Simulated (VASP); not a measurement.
# SrAl2H2 (P-3m1) in VASP: a series of runs

SrAl2H2 is run at these levels: r2SCAN; tasks: single point.

Everything below comes from runs of VASP 6.6.1. Logs are shortened: lines on timing, memory, paths and dates and some standing lists are left out, and cuts for length are marked.

**1. The cell of the first run**

It takes space group P-3m1 (No. 164, trigonal). The conventional cell has a = 4.163 Å, b = 4.163 Å, c = 4.910 Å, α = 90.00°, β = 90.00°, γ = 120.00°. Sr (site symmetry -3m) has 6 H at 2.45 Å and 6 Al at 3.29 Å within 3.3 Å. Within 2.5 Å of Al (site symmetry 3m) lie 1 H at 1.77 Å and 3 Al at 2.44 Å. H (site symmetry 3m) has 1 Al at 1.77 Å and 3 Sr at 2.45 Å and 3 H at 2.59 Å within 2.6 Å.

**2. Single point, r2SCAN (strain -0.080 along x and y, +0.040 along z)**

File POSCAR:

```
SrAl2H2
1.0
    4.1632741038      0.0000000000      0.0000000000
   -2.0816370519      3.6055011368      0.0000000000
    0.0000000000      0.0000000000      4.9102560000
Sr Al H
1 2 2
Direct
    0.0000000000      0.0000000000      0.0000000000
    0.3333333333      0.6666666667      0.4589000000
    0.6666666667      0.3333333333      0.5411000000
    0.3333333333      0.6666666667      0.0976000000
    0.6666666667      0.3333333333      0.9024000000
```

File INCAR.step1:

```
PREC     = Accurate       # precision mode
ENCUT    = 520            # plane-wave cutoff, eV
ISMEAR   = 0              # smearing method
SIGMA    = 0.15           # smearing width, eV
LREAL    = False          # projectors in reciprocal space
LASPH    = True           # aspherical terms in the spheres
NELM     = 60             # most SCF steps
NBANDS   = 17             # bands
GGA      = PE             # functional
ALGO     = Normal         # electronic algorithm
EDIFF    = 1E-4           # SCF threshold, eV
LWAVE    = True           # write WAVECAR
LCHARG   = False          # write CHGCAR
```

File INCAR.step2:

```
PREC     = Accurate       # precision mode
ENCUT    = 520            # plane-wave cutoff, eV
EDIFF    = 1E-6           # SCF threshold, eV
ISMEAR   = 0              # smearing method
SIGMA    = 0.15           # smearing width, eV
LREAL    = False          # projectors in reciprocal space
LASPH    = True           # aspherical terms in the spheres
NELM     = 60             # most SCF steps
ALGO     = Normal         # electronic algorithm
ISIF     = 2              # what is computed and relaxed
LWAVE    = False          # write WAVECAR
LCHARG   = False          # write CHGCAR
METAGGA  = R2SCAN         # meta-GGA
LMIXTAU  = True         
NBANDS   = 17             # bands
ISTART   = 1
```

File KPOINTS:

```
regular mesh
0
Gamma
  12 12 10
```

Potentials or basis: VASP PAW PBE potentials, release 64 (Sr_sv, Al, H).

On the command line:

```console
cat potpaw_PBE.64/Sr_sv/POTCAR potpaw_PBE.64/Al/POTCAR potpaw_PBE.64/H/POTCAR > POTCAR
cp INCAR.step1 INCAR
mpirun -np 1 vasp_std > vasp.out
cp INCAR.step2 INCAR
mpirun -np 1 vasp_std > vasp.out
```

OUTCAR:

```text
PREC = Accurate
   ENCUT = 520
   EDIFF = 1E-6
   ISMEAR = 0
   LREAL = False
   LASPH = True
   NELM = 60
   ISIF = 2
   METAGGA = R2SCAN
   ISTART = 1

 ion  position               nearest neighbor table
   1  0.000  0.000  0.000-   4 2.45   5 2.45   4 2.45   5 2.45   5 2.45   4 2.45   2 3.29   3 3.29
                             2 3.29   3 3.29   2 3.29   3 3.29   3 3.58   2 3.58   2 3.58   3 3.58
   2  0.333  0.667  0.459-   4 1.77   3 2.44   3 2.44   3 2.44   1 3.29   1 3.29   1 3.29   1 3.58
                             1 3.58   1 3.58
   3  0.667  0.333  0.541-   5 1.77   2 2.44   2 2.44   2 2.44   1 3.29   1 3.29   1 3.29   1 3.58
                             1 3.58   1 3.58
   4  0.333  0.667  0.098-   2 1.77   1 2.45   1 2.45   1 2.45
   5  0.667  0.333  0.902-   3 1.77   1 2.45   1 2.45   1 2.45

  LATTYP: Found a hexagonal cell.
 ALAT       =     4.1632741038
 C/A-ratio  =     1.1794217430

  Lattice vectors:

 A1 = (   4.1632741038,   0.0000000000,   0.0000000000)
 A2 = (  -2.0816370519,   3.6055011368,   0.0000000000)
 A3 = (   0.0000000000,   0.0000000000,   4.9102560000)

Analysis of symmetry for initial positions (statically):
=====================================================================
 Subroutine PRICEL returns:
 Original cell was already a primitive cell.

 Routine SETGRP: Setting up the symmetry group for a
 hexagonal supercell.

 Subroutine GETGRP returns: Found 12 space group operations
 (whereof 12 operations were pure point group operations)
 out of a pool of 24 trial point group operations.

The static configuration has the point symmetry D_3d.

Analysis of symmetry for dynamics (positions and initial velocities):
=====================================================================
 Subroutine PRICEL returns:
 Original cell was already a primitive cell.

 Routine SETGRP: Setting up the symmetry group for a
 hexagonal supercell.

 Subroutine GETGRP returns: Found 12 space group operations
 (whereof 12 operations were pure point group operations)
 out of a pool of 24 trial point group operations.

The dynamic configuration has the point symmetry D_3d.

 Subroutine INISYM returns: Found 12 space group operations
 (whereof 12 operations are pure point group operations),
 and found     1 'primitive' translations

----------------------------------------------------------------------------------------

                                     Primitive cell

  volume of cell :      73.7063

[... 93 lines left out ...]
   NELM   =     60;   NELMIN=  2; NELMDL=  0     # of ELM steps
   EDIFF  = 0.1E-05   stopping-criterion for ELM
   LREAL  =      F    real-space projection
   EDIFFG = 0.1E-04   stopping-criterion for IOM
   NSW    =      0    number of steps for IOM
   IBRION =     -1    ionic relax: 0-MD 1-quasi-New 2-CG
   NFREE  =      0    steps in history (QN), initial steepest desc. (CG)
   ISIF   =      2    stress and relaxation
   ISYM   =      2    0-nonsym 1-usesym 2-fastsym
   POTIM  = 0.5000    time-step for ionic-motion
   TEBEG  =    0.0;   TEEND  =   0.0 temperature during run
   PSTRESS=    0.0 pullay stress
   NELECT =      18.0000    total number of electrons
   NUPDOWN=      -1.0000    fix difference up-down
   EMIN   =  10.00;   EMAX   =-10.00  energy-range for DOS
   EFERMI =   0.00;   METHOD = LEGACY
   ISMEAR =     0;   SIGMA  =   0.15  broadening in eV -4-tet -1-fermi 0-gaus
   EFERMI_NEDOS =   21; number of points for ismear=-14 and -15
   IALGO  =     38    algorithm
   IMIX   =      4    mixing-type and parameters
     AMIX     =   0.40;   BMIX     =  1.00
     AMIX_MAG =   1.60;   BMIX_MAG =  1.00
  volume/ion in A,a.u.               =      14.74        99.48
  Fermi-wavevector in a.u.,A,eV,Ry     =   1.023287  1.933732 14.246879  1.047116
  Thomas-Fermi vector in A             =   2.157012
   LORBIT       =      0    0 simple, 1 ext, 2 COOP (PROOUT), +10 PAW based schemes
   METAGGA = R2SCAN    functional components
   LHFCALC =     F    Hartree Fock is set to
   AEXX    =    0.0000 exact exchange contribution
   IVDW    =     0    specifies the selected vdW correction
   LEPSILON=     F    determine dielectric tensor
   LRPA    =     F    only Hartree local field effects (RPA)
 non-spin polarized calculation
 Gauss-broadening in eV      SIGMA  =   0.15
  energy-cutoff  :      520.00
  volume of cell :       73.71
 maximum number of plane-waves:      2010
 NGX is ok and might be reduce to    32
   NGX = 15   NGY = 15   NGZ = 19

 number of electron      18.0000000 magnetization

 Free energy of the ion-electron system (eV)
  ---------------------------------------------------
  ext. energy  EPLUGINS =         0.00000000
  ---------------------------------------------------
  free energy    TOTEN  =       -36.73153840 eV

  energy without entropy =      -36.72408941  energy(sigma->0) =      -36.72781391

 E-fermi :   4.9264     XC(G=0):  -9.9924

 val. band max:        4.9173035431   @ k =   0.4167   0.0833   0.1000
 cond. band min:       4.9570975068   @ k =   0.3333  -0.0000   0.2000
 fundamental gap:      0.0397939637
 Fermi energy:         4.9263650148

 k-point     1 :       0.0000    0.0000    0.0000
  band No.  band energies     occupation
      1     -31.8499      2.00000
      2     -13.3717      2.00000
      3     -13.2040      2.00000
      4     -13.2040      2.00000
      5      -4.8095      2.00000
      6       0.3560      2.00000
[... 457 lines left out ...]
      4     -13.2185      2.00000
      5      -4.3790      2.00000
      6      -0.3086      2.00000
[... 9 lines left out ...]
     16      10.1755      0.00000
     17      10.8947      0.00000

 [... further k-points ...]
[... 5 lines left out ...]
  --------------------------------------------------------------------------------------
  -------------------------------------------------------------------------------------
  Total        7.5405817      7.5405817     -0.7888729      0.0000000      0.0000000      0.0000000
  in kB      163.9119652    163.9119652    -17.1479754      0.0000000      0.0000000      0.0000000
  external PRESSURE =     103.5586517 kB  Pullay stress =       0.0000000 kB

 VOLUME and BASIS-vectors are now :
 -----------------------------------------------------------------------------
  energy-cutoff  :      520.00
  volume of cell :       73.71
      direct lattice vectors                 reciprocal lattice vectors
     4.163274104  0.000000000  0.000000000     0.240195571  0.138676977  0.000000000
    -2.081637052  3.605501137  0.000000000     0.000000000  0.277353955  0.000000000
     0.000000000  0.000000000  4.910256000     0.000000000  0.000000000  0.203655369

 POSITION                                       TOTAL-FORCE (eV/Angst)
 -----------------------------------------------------------------------------------
      0.00000      0.00000      0.00000        -0.000000      0.000000      0.000000
     -0.00000      2.40367      2.25332        -0.000000      0.000000     -0.645454
      2.08164      1.20183      2.65694         0.000000     -0.000000      0.645454
     -0.00000      2.40367      0.47924        -0.000000      0.000000      0.627404
      2.08164      1.20183      4.43102        -0.000000     -0.000000     -0.627404
 -----------------------------------------------------------------------------------
    total drift:                                0.000000     -0.000000      0.000000

  FREE ENERGIE OF THE ION-ELECTRON SYSTEM (eV)
  ---------------------------------------------------
  free  energy   TOTEN  =       -36.7315384015 eV

  energy  without entropy=      -36.7240894145  energy(sigma->0) =      -36.72781391
```

OUTCAR.step1:

```text
PREC = Accurate
   ENCUT = 520
   ISMEAR = 0
   LREAL = False
   LASPH = True
[... 716 lines left out ...]
     -0.00000      2.40367      2.25332        -0.000000     -0.000000     -0.454805
      2.08164      1.20183      2.65694        -0.000000      0.000000      0.454805
     -0.00000      2.40367      0.47924         0.000000     -0.000000      0.429945
      2.08164      1.20183      4.43102        -0.000000      0.000000     -0.429945
 -----------------------------------------------------------------------------------
    total drift:                                0.000000     -0.000000      0.000000

  FREE ENERGIE OF THE ION-ELECTRON SYSTEM (eV)
  ---------------------------------------------------
  free  energy   TOTEN  =       -16.8050343127 eV

  energy  without entropy=      -16.7956431190  energy(sigma->0) =      -16.80033872
```

OSZICAR.step1:

```text
N       E                     dE             d eps       ncg     rms          rms(c)
DAV:   1     0.484566408318E+02    0.48457E+02   -0.78398E+03  5508   0.932E+02
DAV:   2    -0.144006394584E+02   -0.62857E+02   -0.60352E+02  7083   0.166E+02
DAV:   3    -0.173350075378E+02   -0.29344E+01   -0.29184E+01  8746   0.301E+01
DAV:   4    -0.174045010150E+02   -0.69493E-01   -0.69467E-01  7417   0.411E+00
DAV:   5    -0.174057873213E+02   -0.12863E-02   -0.12863E-02  8576   0.510E-01    0.176E+01
DAV:   6    -0.169391038937E+02    0.46668E+00   -0.27401E-01  6882   0.313E+00    0.103E+01
DAV:   7    -0.167992973884E+02    0.13981E+00   -0.59307E-01  7074   0.444E+00    0.233E+00
DAV:   8    -0.168045730798E+02   -0.52757E-02   -0.62971E-02  7046   0.126E+00    0.277E+00
DAV:   9    -0.168049745746E+02   -0.40149E-03   -0.16642E-03  8092   0.209E-01    0.273E+00
DAV:  10    -0.168050343127E+02   -0.59738E-04   -0.97334E-04  9061   0.184E-01
   1 F= -.16805034E+02 E0= -.16800339E+02  d E =-.939119E-02
```

Wall time 4.5 min (1 thread of Intel Xeon 6975P-C (Granite Rapids), shared host); peak memory 0.36 GiB.

Results:

* Free energy: -36.7315 eV
* Pressure: 10.4 GPa
* Largest force: 0.645 eV/Å
* Band gap on the k mesh: zero (bands 9 and 10 overlap by 1.29 eV)

Forces on the atoms (eV/Å):
```
Sr   0.000  0.000  0.000
Al   0.000  0.000 -0.645
Al   0.000  0.000  0.645
H    0.000  0.000  0.627
H    0.000  0.000 -0.627
```

Stress tensor (GPa, compression positive):
```
16.39  0.00  0.00
 0.00 16.39  0.00
 0.00  0.00 -1.71
```

Levels at points of the mesh, in eV from the Fermi level:
| k point | band 6 | band 7 | band 8 | band 9 | band 10 | band 11 | band 12 | band 13 |
| --- | --- | --- | --- | --- | --- | --- | --- | --- |
| (0.00, 0.00, 0.00) | -4.57 | -4.56 | -0.09 | -0.09 | 0.50 | 3.51 | 3.51 | 4.35 |
| (0.50, 0.00, 0.00) | -6.86 | -3.68 | -2.62 | -0.88 | -0.54 | 2.31 | 2.64 | 3.04 |
| (0.00, 0.00, 0.50) | -7.68 | -2.56 | 0.75 | 0.75 | 1.68 | 1.76 | 1.76 | 2.41 |
| (0.50, 0.00, 0.50) | -5.97 | -4.63 | -4.20 | -1.33 | 1.91 | 2.88 | 4.69 | 4.84 |

Caveat: the cell differs from its parent crystal (strain -0.080 along x and y, +0.040 along z); the stress differs along the axes, from -2 to 16 GPa; the PAW data sets were made with another functional, which shifts forces and pressure a little.

**3. Single point, r2SCAN (strain -0.080 along x and y, +0.080 along z)**

Edit POSCAR of step 2 so:

```diff
@@ -4,3 +4,3 @@
    -2.0816370519      3.6055011368      0.0000000000
-    0.0000000000      0.0000000000      4.9102560000
+    0.0000000000      0.0000000000      5.0991120000
 Sr Al H
```

File INCAR.step1:

```
SYSTEM = SrAl2H2
PREC     = Accurate       ! precision mode
ENCUT    = 520            ! plane-wave cutoff, eV
ISMEAR   = 0              ! smearing method
SIGMA    = 0.15           ! smearing width, eV
LREAL    = .False.        ! projectors in reciprocal space
LASPH    = .True.         ! aspherical terms in the spheres
NELM     = 100            ! most SCF steps
NBANDS   = 17             ! bands
GGA      = PE             ! functional
ALGO     = Normal         ! electronic algorithm
EDIFF    = 1E-4           ! SCF threshold, eV
LWAVE    = .True.         ! write WAVECAR
LCHARG   = .False.        ! write CHGCAR
```

File INCAR.step2:

```
SYSTEM = SrAl2H2
PREC     = Accurate       ! precision mode
ENCUT    = 520            ! plane-wave cutoff, eV
EDIFF    = 1E-7           ! SCF threshold, eV
ISMEAR   = 0              ! smearing method
SIGMA    = 0.15           ! smearing width, eV
LREAL    = .False.        ! projectors in reciprocal space
LASPH    = .True.         ! aspherical terms in the spheres
NELM     = 100            ! most SCF steps
ALGO     = Normal         ! electronic algorithm
ISIF     = 2              ! what is computed and relaxed
LWAVE    = .False.        ! write WAVECAR
LCHARG   = .False.        ! write CHGCAR
METAGGA  = R2SCAN         ! meta-GGA
LMIXTAU  = .True.       
NBANDS   = 17             ! bands
ISTART   = 1
```

File KPOINTS:

```
regular mesh
0
Gamma
  12 12 10
  0 0 0
```

Potentials or basis: VASP PAW PBE potentials, release 64 (Sr_sv, Al, H).

On the command line:

```console
cat potpaw_PBE.64/Sr_sv/POTCAR potpaw_PBE.64/Al/POTCAR potpaw_PBE.64/H/POTCAR > POTCAR
cp INCAR.step1 INCAR
mpirun -np 1 vasp_std > vasp.out
cp INCAR.step2 INCAR
mpirun -np 1 vasp_std > vasp.out
```

It took 5 min on 1 thread of Intel Xeon 6975P-C (Granite Rapids), shared host; peak memory 0.36 GiB.

Results (log left out):

* Free energy: -36.6645 eV
* Pressure: 7.9 GPa
* Largest force: 0.866 eV/Å
* Band gap on the k mesh: zero (bands 9 and 10 overlap by 1.34 eV)

Forces on the atoms (eV/Å):
```
Sr   0.000  0.000  0.000
Al   0.000  0.000 -0.836
Al   0.000  0.000  0.836
H    0.000  0.000  0.866
H    0.000  0.000 -0.866
```

Stress tensor (GPa, compression positive):
```
14.77  0.00  0.00
 0.00 14.77  0.00
 0.00  0.00 -5.73
```

Levels at points of the mesh, in eV from the Fermi level:
| k point | band 5 | band 6 | band 7 | band 8 | band 9 | band 10 | band 11 | band 12 | band 13 | band 14 |
| --- | --- | --- | --- | --- | --- | --- | --- | --- | --- | --- |
| (0.00, 0.00, 0.00) | -9.59 | -4.74 | -4.53 | 0.05 | 0.05 | 0.45 | 3.54 | 3.54 | 4.15 | 4.15 |
| (0.50, 0.00, 0.00) | -7.18 | -6.70 | -3.75 | -2.79 | -0.86 | -0.57 | 2.06 | 2.41 | 3.00 | 5.86 |
| (0.00, 0.00, 0.50) | -8.49 | -7.56 | -2.51 | 0.77 | 0.77 | 1.21 | 1.88 | 1.88 | 2.52 | 2.52 |
| (0.50, 0.00, 0.50) | -7.18 | -5.88 | -4.57 | -4.22 | -1.25 | 1.88 | 2.52 | 4.21 | 4.78 | 4.82 |

Caveat: the cell differs from its parent crystal (strain -0.080 along x and y, +0.080 along z); the stress differs along the axes, from -6 to 15 GPa; the PAW data sets were made with another functional, which shifts forces and pressure a little.

**4. Single point, r2SCAN (strain +0.000 along x and y, -0.080 along z)**

Edit POSCAR of step 3 so:

```diff
@@ -2,5 +2,5 @@
 1.0
-    4.1632741038      0.0000000000      0.0000000000
-   -2.0816370519      3.6055011368      0.0000000000
-    0.0000000000      0.0000000000      5.0991120000
+    4.5252979390      0.0000000000      0.0000000000
+   -2.2626489695      3.9190229748      0.0000000000
+    0.0000000000      0.0000000000      4.3436880000
 Sr Al H
```

File INCAR.step1:

```
SYSTEM = SrAl2H2
PREC = Accurate ; ENCUT = 520
ISMEAR = 0 ; SIGMA = 0.15
LREAL = .False. ; LASPH = .True.
NELM = 100 ; NBANDS = 17
GGA = PE ; ALGO = Normal
EDIFF = 1E-4 ; LWAVE = .True.
LCHARG = .False.
```

File INCAR.step2:

```
SYSTEM = SrAl2H2
PREC = Accurate ; ENCUT = 520
EDIFF = 1E-6 ; ISMEAR = 0
SIGMA = 0.15 ; LREAL = .False.
LASPH = .True. ; NELM = 100
ALGO = Normal ; ISIF = 2
LWAVE = .False. ; LCHARG = .False.
METAGGA = R2SCAN ; LMIXTAU = .True.
NBANDS = 17 ; ISTART = 1
```

File KPOINTS:

```
Automatic mesh
0
Gamma
  12 12 10
  0 0 0
```

On the command line:

```console
cat potpaw_PBE.64/Sr_sv/POTCAR potpaw_PBE.64/Al/POTCAR potpaw_PBE.64/H/POTCAR > POTCAR
cp INCAR.step1 INCAR
mpirun -np 1 vasp_std > vasp.out
cp INCAR.step2 INCAR
mpirun -np 1 vasp_std > vasp.out
```

It took 4.6 min on 1 thread of Intel Xeon 6975P-C (Granite Rapids), shared host; peak memory 0.37 GiB.

It converged, with:

```yaml
Free_energy: -37.0800 eV
Pressure: 5.8 GPa
Largest_force: 1.254 eV/Å
Band_gap_on_the_k_mesh: zero (bands 9 and 10 overlap by 0.29 eV)
```

Forces in eV/Å, atoms in the order of the input:
```
Sr   0.000  0.000  0.000
Al   0.000  0.000  1.118
Al   0.000  0.000 -1.118
H    0.000  0.000 -1.254
H    0.000  0.000  1.254
```

Stress tensor (GPa, compression positive):
```
 1.74  0.00  0.00
 0.00  1.74  0.00
 0.00  0.00 13.85
```

Levels at points of the mesh, in eV from the Fermi level:
```csv
k point,band 7,band 8,band 9,band 10,band 11,band 12
"(0.00, 0.00, 0.00)",-3.23,-0.95,-0.95,0.63,2.72,2.72
"(0.50, 0.00, 0.00)",-3.02,-1.76,-1.30,-0.02,3.00,3.22
"(0.00, 0.00, 0.50)",-3.08,0.27,0.27,0.90,0.90,1.87
"(0.50, 0.00, 0.50)",-4.63,-3.96,-1.70,1.61,3.42,4.06
```

Caveat: the cell differs from its parent crystal (strain +0.000 along x and y, -0.080 along z); the stress differs along the axes, from 2 to 14 GPa; the PAW data sets were made with another functional, which shifts forces and pressure a little.

**5. Overview**

| cell | gap on the mesh (eV) | pressure (GPa) | largest force (eV/Å) |
| --- | --- | --- | --- |
| a = 4.163, b = 4.163, c = 4.910 Å, angles 90.0, 90.0, 120.0°, 5 atoms | none | 10.4 | 0.65 |
| a = 4.163, b = 4.163, c = 5.099 Å, angles 90.0, 90.0, 120.0°, 5 atoms | none | 7.9 | 0.87 |
| a = 4.525, b = 4.525, c = 4.344 Å, angles 90.0, 90.0, 120.0°, 5 atoms | none | 5.8 | 1.25 |

Alike in all rows: task single point; level r2SCAN; potentials or basis VASP PAW PBE potentials, release 64 (Sr_sv, Al, H); no spin polarisation; k mesh 12 × 12 × 10; cutoff (eV) 520; smearing gaussian 0.15 eV.

Caveats: the PAW data sets were made with another functional, which shifts forces and pressure a little; the stress differs along the axes, from -2 to 16 GPa (at least some runs); the stress differs along the axes, from -6 to 15 GPa (at least some runs); the stress differs along the axes, from 2 to 14 GPa (at least some runs).

Total energies depend on the potentials used, so only differences within one code and one set of settings carry meaning.

The gap in the log of VASP goes by the Fermi energy; the results here count the filled bands.